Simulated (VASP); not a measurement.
# NiS: what each functional gives, and what it costs, part 4 of 10

Aim: the band gap of NiS at many levels of theory on one cell, with the cost of each. The start is a cell from a database of measured crystal structures.

VASP 6.6.1, plane waves and PAW; the level of theory is named at each step.

So far. Step 3 (Magnetic order: antiferromagnetic within the cell): The energy lies -148.8 meV an atom from the first pattern. The run ends antiferromagnetic with a largest moment of 1.20 μB, and the mesh shows a gap of 0.66 eV. Step 4 (Magnetic order: antiferromagnetic, q = (0, 0, 1/2)): The energy lies -92.9 meV an atom from the first pattern. The run ends antiferromagnetic with a largest moment of 1.26 μB, and the mesh shows a gap of 0.06 eV.

**5. Magnetic order: antiferromagnetic, q = (1/2, 1/2, 1/2)**

Level of this step: PBEsol, DFT+U (Ni d 4 eV), spin-polarised from an antiferromagnetic start; plane waves and PAW (Ni, S) (VASP).

Next, a pattern with opposite moments, which needs a doubled cell; q is given in the reciprocal vectors of the primitive cell.

INCAR

```
SYSTEM = NiS
PREC = Accurate
ENCUT = 400
EDIFF = 1E-06
NELM = 100
ISMEAR = -1
SIGMA = 0.05
LREAL = .FALSE.
ALGO = Normal
GGA = PS
NBANDS = 44
ISPIN = 2
MAGMOM = 1 -1 1 -1 0 0 0 0
LDAU = .TRUE.
LDAUTYPE = 2
LDAUL = 2 -1
LDAUU = 4 0
LDAUJ = 0 0
LDAUPRINT = 1
LASPH = .TRUE.
LMAXMIX = 4
LORBIT = 11
LWAVE = .FALSE.
LCHARG = .FALSE.
KPAR = 8
ISIF = 2
```

POSCAR

```
NiS
1.0
    6.8600000000      0.0000000000      0.0000000000
    1.7150000000      2.9704671350      0.0000000000
    3.4300000000      0.0000000000      5.3400000000
Ni S
4 4
Direct
    0.0000000000      0.0000000000      0.0000000000
    0.5000000000      0.0000000000      0.0000000000
    0.7500000000      0.0000000000      0.5000000000
    0.2500000000      0.0000000000      0.5000000000
    0.7083333333      0.6666666667      0.2500000000
    0.2083333333      0.6666666667      0.2500000000
    0.7916666667      0.3333333333      0.7500000000
    0.2916666667      0.3333333333      0.7500000000
```

KPOINTS

```
Automatic mesh
0
Gamma
8 8 8
0 0 0
```

The projector-augmented-wave data sets are Ni and S (PBE family, release 64).

Command:

```console
$ mpirun -np 8 vasp_std
```

What it wrote:

```text
[... set-up lines as in an earlier step ...]
 entering main loop
       N       E                     dE             d eps       ncg     rms          rms(c)
DAV:   1     0.475702988598E+03    0.47570E+03   -0.23469E+04 16736   0.140E+03
DAV:   2     0.205709541367E+02   -0.45513E+03   -0.43088E+03 16784   0.342E+02
DAV:   3    -0.343204570604E+02   -0.54891E+02   -0.51775E+02 18280   0.134E+02
DAV:   4    -0.369194923712E+02   -0.25990E+01   -0.25568E+01 20696   0.283E+01
DAV:   5    -0.370055883875E+02   -0.86096E-01   -0.85970E-01 20820   0.534E+00    0.263E+01
DAV:   6    -0.385001885959E+02   -0.14946E+01   -0.33170E+01 20348   0.903E+01    0.242E+01
DAV:   7    -0.354544782101E+02    0.30457E+01   -0.12726E+01 19204   0.692E+01    0.103E+01
DAV:   8    -0.362228282237E+02   -0.76835E+00   -0.14081E+00 25080   0.124E+01    0.928E+00
DAV:   9    -0.363607876352E+02   -0.13796E+00   -0.22116E-01 26596   0.971E+00    0.674E+00
DAV:  10    -0.363257664865E+02    0.35021E-01   -0.39486E-01 27204   0.106E+01    0.448E+00
DAV:  11    -0.363188722969E+02    0.68942E-02   -0.41596E-01 27636   0.739E+00    0.142E+00
DAV:  12    -0.363344583806E+02   -0.15586E-01   -0.85156E-02 25924   0.308E+00    0.682E-01
DAV:  13    -0.363349595882E+02   -0.50121E-03   -0.24157E-02 30428   0.225E+00    0.403E-01
DAV:  14    -0.363363545482E+02   -0.13950E-02   -0.89795E-03 21584   0.149E+00    0.231E-01
DAV:  15    -0.363363770680E+02   -0.22520E-04   -0.19875E-03 20580   0.362E-01    0.924E-02
DAV:  16    -0.363364032774E+02   -0.26209E-04   -0.26447E-04 19756   0.386E-01    0.377E-02
DAV:  17    -0.363364040915E+02   -0.81411E-06   -0.13078E-04 21824   0.103E-01    0.207E-02
DAV:  18    -0.363364059987E+02   -0.19073E-05   -0.23952E-05 22640   0.121E-01    0.166E-02
DAV:  19    -0.363364079975E+02   -0.19988E-05   -0.69960E-06 19768   0.375E-02    0.844E-03
DAV:  20    -0.363364072380E+02    0.75952E-06   -0.85678E-07  9632   0.136E-02
   1 F= -.36336407E+02 E0= -.36334848E+02  d E =-.311761E-02  mag=    -0.0000
```

Wall time 3.4 min (8 MPI ranks of AMD EPYC 7R43, shared host); peak memory 4.2 GiB.

OUTCAR, selected parts (step 5):

```text
   k-points           NKPTS =     95   k-points in BZ     NKDIM =     95   number of bands    NBANDS=     44

   ENCUT  =  400.0 eV  29.40 Ry    5.42 a.u.  11.19  5.59 10.35*2*pi/ulx,y,z

   NELECT =      64.0000    total number of electrons

atom =   1  type =  1  l = 2

 onsite density matrix

spin component  1

  0.9644  0.0009 -0.0011 -0.0145 -0.0017
  0.0009  0.9742 -0.0000 -0.0009 -0.0134
 -0.0011 -0.0000  0.9570  0.0001  0.0006
 -0.0145 -0.0009  0.0001  0.9753  0.0009
 -0.0017 -0.0134  0.0006  0.0009  0.9624

spin component  2

  0.7538  0.0053 -0.0052  0.2689 -0.0032
  0.0053  0.5585 -0.0047 -0.0098  0.2750
 -0.0052 -0.0047  0.9484  0.0081  0.0030
  0.2689 -0.0098  0.0081  0.5698  0.0053
 -0.0032  0.2750  0.0030  0.0053  0.7501

 occupancies and eigenvectors

  o =  0.3559  v =  0.0000  0.0000  0.0000  0.0000  0.0000 -0.2891  0.7066  0.0000  0.4080 -0.5007      0.0000  0.0000  0.0000  0.0000  0.0000  0.0000  0.0000  0.0000  0.0000  0.0000
  o =  0.3846  v =  0.0000  0.0000  0.0000  0.0000  0.0000  0.5045  0.4063  0.0197 -0.7037 -0.2913      0.0000  0.0000  0.0000  0.0000  0.0000  0.0000  0.0000  0.0000  0.0000  0.0000
  o =  0.9452  v =  0.0000  0.0000  0.0000  0.0000  0.0000  0.4080  0.5007 -0.0000  0.2891  0.7066      0.0000  0.0000  0.0000  0.0000  0.0000  0.0000  0.0000  0.0000  0.0000  0.0000
  o =  0.9461  v =  0.0000  0.0000  0.0000  0.0000  0.0000 -0.6850  0.2806  0.2440 -0.4860  0.3955      0.0000  0.0000  0.0000  0.0000  0.0000  0.0000  0.0000  0.0000  0.0000  0.0000
  o =  0.9487  v =  0.0000  0.0000  0.0000  0.0000  0.0000  0.1621 -0.0789  0.9696  0.1366 -0.0936      0.0000  0.0000  0.0000  0.0000  0.0000  0.0000  0.0000  0.0000  0.0000  0.0000
  o =  0.9533  v =  0.4228  0.4622 -0.0000  0.2668  0.7324  0.0000  0.0000  0.0000  0.0000  0.0000      0.0000  0.0000  0.0000  0.0000  0.0000  0.0000  0.0000  0.0000  0.0000  0.0000
  o =  0.9543  v = -0.6689  0.2693 -0.3367 -0.4664  0.3862  0.0000  0.0000  0.0000  0.0000  0.0000      0.0000  0.0000  0.0000  0.0000  0.0000  0.0000  0.0000  0.0000  0.0000  0.0000
  o =  0.9574  v =  0.2253 -0.1077 -0.9412  0.1866 -0.1301  0.0000  0.0000  0.0000  0.0000  0.0000      0.0000  0.0000  0.0000  0.0000  0.0000  0.0000  0.0000  0.0000  0.0000  0.0000
  o =  0.9818  v =  0.2668 -0.7324  0.0000 -0.4228  0.4622  0.0000  0.0000  0.0000  0.0000  0.0000      0.0000  0.0000  0.0000  0.0000  0.0000  0.0000  0.0000  0.0000  0.0000  0.0000
  o =  0.9865  v = -0.5018 -0.4073  0.0263  0.7054  0.2897  0.0000  0.0000  0.0000  0.0000  0.0000      0.0000  0.0000  0.0000  0.0000  0.0000  0.0000  0.0000  0.0000  0.0000  0.0000

atom =   2  type =  1  l = 2

 onsite density matrix

spin component  1

spin component  2

 occupancies and eigenvectors

  o =  0.3559  v = -0.2891  0.7066  0.0000  0.4080 -0.5007  0.0000  0.0000  0.0000  0.0000  0.0000      0.0000  0.0000  0.0000  0.0000  0.0000  0.0000  0.0000  0.0000  0.0000  0.0000
  o =  0.3846  v =  0.5045  0.4063  0.0197 -0.7037 -0.2913  0.0000  0.0000  0.0000  0.0000  0.0000      0.0000  0.0000  0.0000  0.0000  0.0000  0.0000  0.0000  0.0000  0.0000  0.0000
  o =  0.9452  v =  0.4080  0.5007 -0.0000  0.2891  0.7066  0.0000  0.0000  0.0000  0.0000  0.0000      0.0000  0.0000  0.0000  0.0000  0.0000  0.0000  0.0000  0.0000  0.0000  0.0000
  o =  0.9461  v = -0.6850  0.2806  0.2440 -0.4860  0.3955  0.0000  0.0000  0.0000  0.0000  0.0000      0.0000  0.0000  0.0000  0.0000  0.0000  0.0000  0.0000  0.0000  0.0000  0.0000
  o =  0.9487  v =  0.1621 -0.0789  0.9696  0.1366 -0.0936  0.0000  0.0000  0.0000  0.0000  0.0000      0.0000  0.0000  0.0000  0.0000  0.0000  0.0000  0.0000  0.0000  0.0000  0.0000
  o =  0.9533  v =  0.0000  0.0000  0.0000  0.0000  0.0000  0.4228  0.4622 -0.0000  0.2668  0.7324      0.0000  0.0000  0.0000  0.0000  0.0000  0.0000  0.0000  0.0000  0.0000  0.0000
[...]
occupancies and eigenvectors

  o =  0.3559  v = -0.2891 -0.7066  0.0000 -0.4080 -0.5007  0.0000  0.0000  0.0000  0.0000  0.0000      0.0000  0.0000  0.0000  0.0000  0.0000  0.0000  0.0000  0.0000  0.0000  0.0000
  o =  0.3846  v =  0.5045 -0.4063  0.0197  0.7037 -0.2913  0.0000  0.0000  0.0000  0.0000  0.0000      0.0000  0.0000  0.0000  0.0000  0.0000  0.0000  0.0000  0.0000  0.0000  0.0000
  o =  0.9452  v =  0.4080 -0.5007 -0.0000 -0.2891  0.7066  0.0000  0.0000  0.0000  0.0000  0.0000      0.0000  0.0000  0.0000  0.0000  0.0000  0.0000  0.0000  0.0000  0.0000  0.0000
  o =  0.9461  v = -0.6850 -0.2806  0.2440  0.4860  0.3955  0.0000  0.0000  0.0000  0.0000  0.0000      0.0000  0.0000  0.0000  0.0000  0.0000  0.0000  0.0000  0.0000  0.0000  0.0000
  o =  0.9487  v =  0.1621  0.0789  0.9696 -0.1366 -0.0936  0.0000  0.0000  0.0000  0.0000  0.0000      0.0000  0.0000  0.0000  0.0000  0.0000  0.0000  0.0000  0.0000  0.0000  0.0000
  o =  0.9533  v =  0.0000  0.0000  0.0000  0.0000  0.0000  0.4228 -0.4622 -0.0000 -0.2668  0.7324      0.0000  0.0000  0.0000  0.0000  0.0000  0.0000  0.0000  0.0000  0.0000  0.0000
  o =  0.9543  v =  0.0000  0.0000  0.0000  0.0000  0.0000 -0.6689 -0.2693 -0.3367  0.4664  0.3862      0.0000  0.0000  0.0000  0.0000  0.0000  0.0000  0.0000  0.0000  0.0000  0.0000
  o =  0.9574  v =  0.0000  0.0000  0.0000  0.0000  0.0000  0.2253  0.1077 -0.9412 -0.1866 -0.1301      0.0000  0.0000  0.0000  0.0000  0.0000  0.0000  0.0000  0.0000  0.0000  0.0000
  o =  0.9818  v =  0.0000  0.0000  0.0000  0.0000  0.0000  0.2668  0.7324  0.0000  0.4228  0.4622      0.0000  0.0000  0.0000  0.0000  0.0000  0.0000  0.0000  0.0000  0.0000  0.0000
  o =  0.9865  v =  0.0000  0.0000  0.0000  0.0000  0.0000 -0.5018  0.4073  0.0263 -0.7054  0.2897      0.0000  0.0000  0.0000  0.0000  0.0000  0.0000  0.0000  0.0000  0.0000  0.0000

 E-fermi :   8.3115

 spin component 1
 k-point     1 :       0.0000    0.0000    0.0000
  band No.  band energies     occupation
    ...
     28       7.0962      1.00000
     29       7.1058      1.00000
     30       7.4512      1.00000
     31       7.7386      0.99999
     32       7.8994      0.99974
     33       8.4850      0.03018
     34       8.9858      0.00000
     35      10.0689      0.00000
     36      10.2270      0.00000
     37      11.9199      0.00000
    ...

 k-point     2 :       0.1250    0.0000    0.0000
  band No.  band energies     occupation
    ...
     28       6.8852      1.00000
     29       7.0590      1.00000
     30       7.4578      1.00000
     31       7.6488      1.00000
     32       7.7855      0.99997
     33       8.5708      0.00557
     34       8.9706      0.00000
     35      10.0146      0.00000
     36      10.0613      0.00000
     37      11.7103      0.00000
    ...

  Total       -0.4543061     -0.4779620     -0.9263208     -0.0204866      0.0000000      0.0000000
  in kB       -6.6891204     -7.0374255    -13.6389791     -0.3016411      0.0000000      0.0000000
  external PRESSURE =      -9.1218417 kB  Pullay stress =       0.0000000 kB

 POSITION                                       TOTAL-FORCE (eV/Angst)
 -----------------------------------------------------------------------------------
      0.00000      0.00000      0.00000         0.387291     -0.223602     -0.130413
      3.43000      0.00000      0.00000         0.387291     -0.223602     -0.130413
      6.86000      0.00000      2.67000         0.387291     -0.223602      0.130413
      3.43000      0.00000      2.67000         0.387291     -0.223602      0.130413
      6.86000      1.98031      1.33500        -0.372282      0.214937      0.000000
      3.43000      1.98031      1.33500        -0.372282      0.214937      0.000000
      8.57500      0.99016      4.00500        -0.402300      0.232268      0.000000
      5.14500      0.99016      4.00500        -0.402300      0.232268      0.000000
 -----------------------------------------------------------------------------------
    total drift:                               -0.000015      0.000008     -0.000001

  FREE ENERGIE OF THE ION-ELECTRON SYSTEM (eV)
  ---------------------------------------------------
  free  energy   TOTEN  =       -36.3364072380 eV

  energy  without entropy=      -36.3332896290  energy(sigma->0) =      -36.33484843

 magnetization (x)
# of ion       s       p       d       tot
------------------------------------------
    1        0.005   0.003   1.253   1.261
    2       -0.005  -0.003  -1.253  -1.261
    3        0.005   0.003   1.253   1.261
    4       -0.005  -0.003  -1.253  -1.261
    5        0.012   0.049   0.000   0.061
    6       -0.012  -0.049   0.000  -0.061
    7        0.000   0.000   0.000   0.000
    8        0.000   0.000   0.000   0.000
--------------------------------------------------
tot          0.000   0.000   0.000   0.000

[... 15 further parts left out ...]
```

Numbers from this step:

* SCF cycles: 20
* irreducible k-points: 95
* symmetry operations: 4
* free energy (TOTEN): -36.34 eV
* energy at zero smearing: -36.33 eV
* Fermi energy: 8.312 eV
* pressure: -0.9122 GPa
* valence top at k: 0, 0, 0.5
* conduction bottom at k: 0.125, 0.125, 0
* least direct gap at k: 0.125, 0.125, 0
* gap on the k-mesh: 0.1227 eV
* least direct gap on the k-mesh: 0.2861 eV

Spin moment in the PAW sphere by atom:

| atom | spin moment in the PAW sphere (μB) |
| --- | --- |
| Ni1 | 1.26 |
| Ni2 | -1.26 |
| Ni3 | 1.26 |
| Ni4 | -1.26 |
| S5 | 0.06 |
| S6 | -0.06 |
| S7 | 0.00 |
| S8 | 0.00 |

Force by atom:

| atom | x (eV/Å) | y (eV/Å) | z (eV/Å) | size |
| --- | --- | --- | --- | --- |
| Ni1 | 0.387 | -0.224 | -0.130 | 0.466 |
| Ni2 | 0.387 | -0.224 | -0.130 | 0.466 |
| Ni3 | 0.387 | -0.224 | 0.130 | 0.466 |
| Ni4 | 0.387 | -0.224 | 0.130 | 0.466 |
| S5 | -0.372 | 0.215 | 0.000 | 0.430 |
| S6 | -0.372 | 0.215 | 0.000 | 0.430 |
| S7 | -0.402 | 0.232 | 0.000 | 0.465 |
| S8 | -0.402 | 0.232 | 0.000 | 0.465 |

The energy lies -82.8 meV an atom from the first pattern. The run ends antiferromagnetic with a largest moment of 1.26 μB, and the mesh shows a gap of 0.12 eV.

(Continued in part 5 of 10.)

[Lines on the potential files, build, host, timing and source positions are cut from VASP's logs without a mark.]

[Logs are printed without paths, hosts, clocks, repeated set-up lines and the standing remarks that a program may print on its own settings, such as how far it seeks lower states.]

[Hosts, paths, dates, database ids (printed as entryN), source tags and the programs' standing remarks are cut or masked in the printed files.]

[A measured line is paired with the nearest computed mode of its activity, which favours agreement.]

[In band tables of VASP the shares of atoms and orbitals are scaled to a sum of 1 inside the atoms' spheres.]
